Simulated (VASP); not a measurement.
# KVF3 (Pm-3m) in VASP: single point with PBEsol+U

Aim: the single point of KVF3 with PBEsol+U.

Everything below comes from runs of VASP 6.6.1. Logs are shortened: lines on timing, memory, paths and dates and some standing lists are left out, and cuts for length are marked.

### Step 1. The cell of the first run

It takes space group Pm-3m (No. 221, cubic). Conventional cell: a = 4.131 Å, b = 4.131 Å, c = 4.131 Å, α = 90.00°, β = 90.00°, γ = 90.00°. Within 3.8 Å of K (site symmetry m-3m) lie 12 F at 2.92 Å and 8 V at 3.58 Å. Within 2.7 Å of V (site symmetry m-3m) lie 6 F at 2.07 Å. F (site symmetry 4/mmm) has 2 V at 2.07 Å within 2.7 Å.

### Step 2. Single point, PBEsol+U, collinear spin

File INCAR:

```
PREC = Accurate
ENCUT = 520
EDIFF = 1E-6
ISMEAR = 0
SIGMA = 0.05
LREAL = F
LASPH = T
NELM = 150
ALGO = Normal
ISIF = 2
LWAVE = F
LCHARG = T
ISPIN = 2
MAGMOM = -0.04 2.26 -0.05 -0.05 -0.05
LORBIT = 11
NUPDOWN = 2.25
LMAXMIX = 4
LDAU = T
LDAUTYPE = 2
LDAUL = -1 2 -1
LDAUU = 0 8 0
LDAUJ = 0 0 0
LDAUPRINT = 1
GGA = PS
LELF = T
LVHAR = T
NBANDS = 34
```

File KPOINTS:

```
regular mesh
0
Gamma
  5 5 5
```

File POSCAR:

```
KVF3
1.0
    4.1310003900      0.0000000000      0.0000000000
    0.0000000000      4.1310003900      0.0000000000
    0.0000000000      0.0000000000      4.1310003900
K V F
1 1 3
Direct
    0.0000000000      0.0000000000      0.0000000000
    0.5000000000      0.5000000000      0.5000000000
    0.5000000000      0.5000000000      0.0000000000
    0.0000000000      0.5000000000      0.5000000000
    0.5000000000      0.0000000000      0.5000000000
```

Potentials or basis: VASP PAW PBE potentials, release 64 (K_sv, V_sv, F).

The run is started by

```sh
cat potpaw_PBE.64/K_sv/POTCAR potpaw_PBE.64/V_sv/POTCAR potpaw_PBE.64/F/POTCAR > POTCAR
mpirun -np 1 vasp_std > vasp.out
```

OUTCAR:

```text
PREC = Accurate
   ENCUT = 520
   EDIFF = 1E-6
   ISMEAR = 0
   LREAL = F
   LASPH = T
   NELM = 150
   ISIF = 2
   ISPIN = 2
   LORBIT = 11
   NUPDOWN = 2.25
   GGA = PS

 ion  position               nearest neighbor table
   1  0.000  0.000  0.000-
   2  0.500  0.500  0.500-   3 2.07   4 2.07   5 2.07   3 2.07   5 2.07   4 2.07
   3  0.500  0.500  0.000-   2 2.07   2 2.07
   4  0.000  0.500  0.500-   2 2.07   2 2.07
   5  0.500  0.000  0.500-   2 2.07   2 2.07

  LATTYP: Found a simple cubic cell.
 ALAT       =     4.1310003900

  Lattice vectors:

 A1 = (   4.1310003900,   0.0000000000,   0.0000000000)
 A2 = (   0.0000000000,   4.1310003900,   0.0000000000)
 A3 = (   0.0000000000,   0.0000000000,   4.1310003900)

Analysis of symmetry for initial positions (statically):
=====================================================================
 Subroutine PRICEL returns:
 Original cell was already a primitive cell.

 Routine SETGRP: Setting up the symmetry group for a
 simple cubic supercell.

 Subroutine GETGRP returns: Found 48 space group operations
 (whereof 48 operations were pure point group operations)
 out of a pool of 48 trial point group operations.

The static configuration has the point symmetry O_h .

Analysis of symmetry for dynamics (positions and initial velocities):
=====================================================================
 Subroutine PRICEL returns:
 Original cell was already a primitive cell.

 Routine SETGRP: Setting up the symmetry group for a
 simple cubic supercell.

 Subroutine GETGRP returns: Found 48 space group operations
 (whereof 48 operations were pure point group operations)
 out of a pool of 48 trial point group operations.

The dynamic configuration has the point symmetry O_h .

Analysis of structural, dynamic, and magnetic symmetry:
=====================================================================
 Subroutine PRICEL returns:
 Original cell was already a primitive cell.

 Routine SETGRP: Setting up the symmetry group for a
 simple cubic supercell.

 Subroutine GETGRP returns: Found 48 space group operations
 (whereof 48 operations were pure point group operations)
 out of a pool of 48 trial point group operations.

The overall configuration has the point symmetry O_h .
[... 163 lines left out ...]
  o =  0.8426  v =  0.0000 -0.2275  0.0000  0.9738 -0.0000  0.0000  0.0000  0.0000  0.0000  0.0000      0.0000  0.0000  0.0000  0.0000  0.0000  0.0000  0.0000  0.0000  0.0000  0.0000
  o =  0.8426  v =  0.0000 -0.9738 -0.0000 -0.2275  0.0000  0.0000  0.0000  0.0000  0.0000  0.0000      0.0000  0.0000  0.0000  0.0000  0.0000  0.0000  0.0000  0.0000  0.0000  0.0000

 number of electron      43.0000019 magnetization       2.2500050

 Free energy of the ion-electron system (eV)
  ---------------------------------------------------
  ext. energy  EPLUGINS =         0.00000000
  ---------------------------------------------------
  free energy    TOTEN  =       -24.99418369 eV

  energy without entropy =      -24.98667638  energy(sigma->0) =      -24.99043004

 E-fermi :   7.7151     XC(G=0): -10.0645

 val. band max:        7.7082680501   @ k =   0.4000   0.2000   0.0000
 cond. band min:       1.0076756180   @ k =   0.4000   0.4000   0.0000
 fundamental gap:     -6.7005924321
 Fermi energy:         0.9926919781

 spin component 1

 k-point     1 :       0.0000    0.0000    0.0000
  band No.  band energies     occupation
      1     -62.2217      1.00000
      2     -36.1961      1.00000
      3     -36.1960      1.00000
      4     -36.1959      1.00000
      5     -26.4788      1.00000
      6     -21.2369      1.00000
[... 349 lines left out ...]
     32      13.2268      0.00000
     33      13.2912      0.00000
 Fermi energy:         7.7150692054

 spin component 2

 k-point     1 :       0.0000    0.0000    0.0000
  band No.  band energies     occupation
      1     -59.7563      1.00000
      2     -33.7617      1.00000
      3     -33.7617      1.00000
      4     -33.7616      1.00000
      5     -26.5155      1.00000
      6     -21.2670      1.00000
[... 349 lines left out ...]
     32      13.1615      0.00000
     33      13.8855      0.00000
 [bands above 33 left out]

------------------------ aborting loop because EDIFF is reached ----------------------------------------

  FORCE on cell =-STRESS in cart. coord.  units (eV):
  Direction    XX          YY          ZZ          XY          YZ          ZX
  --------------------------------------------------------------------------------------
  -------------------------------------------------------------------------------------
  Total        2.3901810      2.3901810      2.3901810      0.0000000      0.0000000     -0.0000000
  in kB       54.3219892     54.3219892     54.3219892      0.0000000      0.0000000     -0.0000000
  external PRESSURE =      54.3219892 kB  Pullay stress =       0.0000000 kB

 VOLUME and BASIS-vectors are now :
 -----------------------------------------------------------------------------
  energy-cutoff  :      520.00
  volume of cell :       70.50
      direct lattice vectors                 reciprocal lattice vectors
     4.131000390  0.000000000  0.000000000     0.242072115  0.000000000  0.000000000
     0.000000000  4.131000390  0.000000000     0.000000000  0.242072115  0.000000000
     0.000000000  0.000000000  4.131000390     0.000000000  0.000000000  0.242072115

 POSITION                                       TOTAL-FORCE (eV/Angst)
 -----------------------------------------------------------------------------------
      0.00000      0.00000      0.00000         0.000000      0.000000      0.000000
      2.06550      2.06550      2.06550         0.000000      0.000000      0.000000
      2.06550      2.06550      0.00000         0.000000      0.000000      0.000000
      0.00000      2.06550      2.06550         0.000000      0.000000      0.000000
      2.06550      0.00000      2.06550         0.000000      0.000000      0.000000
 -----------------------------------------------------------------------------------
    total drift:                                0.000000     -0.000000     -0.000000

  FREE ENERGIE OF THE ION-ELECTRON SYSTEM (eV)
  ---------------------------------------------------
  free  energy   TOTEN  =       -24.9941836946 eV

  energy  without entropy=      -24.9866763810  energy(sigma->0) =      -24.99043004

 total charge

# of ion       s       p       d       tot
------------------------------------------
    1        1.974   5.562   0.023   7.560
    2        2.177   6.137   2.897  11.210
    3        1.738   4.364   0.000   6.102
    4        1.738   4.364   0.000   6.102
    5        1.738   4.364   0.000   6.102
--------------------------------------------------
tot          9.365  24.792   2.920  37.077

 magnetization (x)

# of ion       s       p       d       tot
------------------------------------------
    1       -0.023  -0.003  -0.004  -0.031
    2       -0.015   0.010   2.475   2.470
    3       -0.011  -0.016   0.000  -0.027
    4       -0.011  -0.016   0.000  -0.027
    5       -0.011  -0.016   0.000  -0.027
--------------------------------------------------
tot         -0.070  -0.041   2.471   2.360
```

OSZICAR:

```text
N       E                     dE             d eps       ncg     rms          rms(c)
DAV:   1     0.475643605299E+03    0.47564E+03   -0.24010E+04  1360   0.130E+03
DAV:   2     0.185179243338E+01   -0.47379E+03   -0.45560E+03  1524   0.406E+02
DAV:   3    -0.238032195781E+02   -0.25655E+02   -0.25245E+02  1622   0.995E+01
DAV:   4    -0.244513231121E+02   -0.64810E+00   -0.64442E+00  2114   0.128E+01
DAV:   5    -0.244573946894E+02   -0.60716E-02   -0.60657E-02  1582   0.110E+00    0.168E+01
DAV:   6    -0.246457833894E+02   -0.18839E+00   -0.19461E+01  1566   0.303E+01    0.882E+00
DAV:   7    -0.246273597307E+02    0.18424E-01   -0.30402E+00  1498   0.136E+01    0.593E+00
DAV:   8    -0.249250759993E+02   -0.29772E+00   -0.72627E-01  1634   0.321E+00    0.289E+00
DAV:   9    -0.249739622331E+02   -0.48886E-01   -0.12011E-01  1618   0.257E+00    0.101E+00
DAV:  10    -0.249873589221E+02   -0.13397E-01   -0.24346E-02  1638   0.975E-01    0.438E-01
DAV:  11    -0.249928694681E+02   -0.55105E-02   -0.52566E-03  1758   0.378E-01    0.211E-01
DAV:  12    -0.249939994230E+02   -0.11300E-02   -0.44241E-04  1768   0.151E-01    0.105E-01
DAV:  13    -0.249941593655E+02   -0.15994E-03   -0.21470E-04  1564   0.869E-02    0.455E-02
DAV:  14    -0.249941807626E+02   -0.21397E-04   -0.20677E-05  1718   0.335E-02    0.174E-02
DAV:  15    -0.249941833508E+02   -0.25882E-05   -0.69953E-06  1650   0.173E-02    0.809E-03
DAV:  16    -0.249941836946E+02   -0.34377E-06   -0.20043E-06  1216   0.916E-03
   1 F= -.24994184E+02 E0= -.24990430E+02  d E =-.750731E-02  mag=     2.2500
```

Run time: 92 s. Hardware: 1 thread of Intel Xeon 8259CL, shared host; peak memory 0.22 GiB.

Results:

```yaml
Free_energy: -24.9942 eV
Pressure: 5.4 GPa
Net_moment: 2.25 μB per cell
Site_moments: K -0.03; V +2.47; F -0.03 μB
Valence_electrons_inside_the_program's_atomic_spheres: K 7.56; V 11.21; F 6.10
```

Eigenvalues of the final occupation matrices:
```csv
site,spin,trace,eigenvalues
site 2 d,1,2.70,0.09 0.09 0.84 0.84 0.84
site 2 d,2,0.22,0.02 0.02 0.02 0.08 0.08
```

Caveat: the cell stands under pressure; the PAW data sets were made with another functional, which shifts forces and pressure a little; the total moment is fixed, so each spin has its own Fermi level and the state may be an excited one.
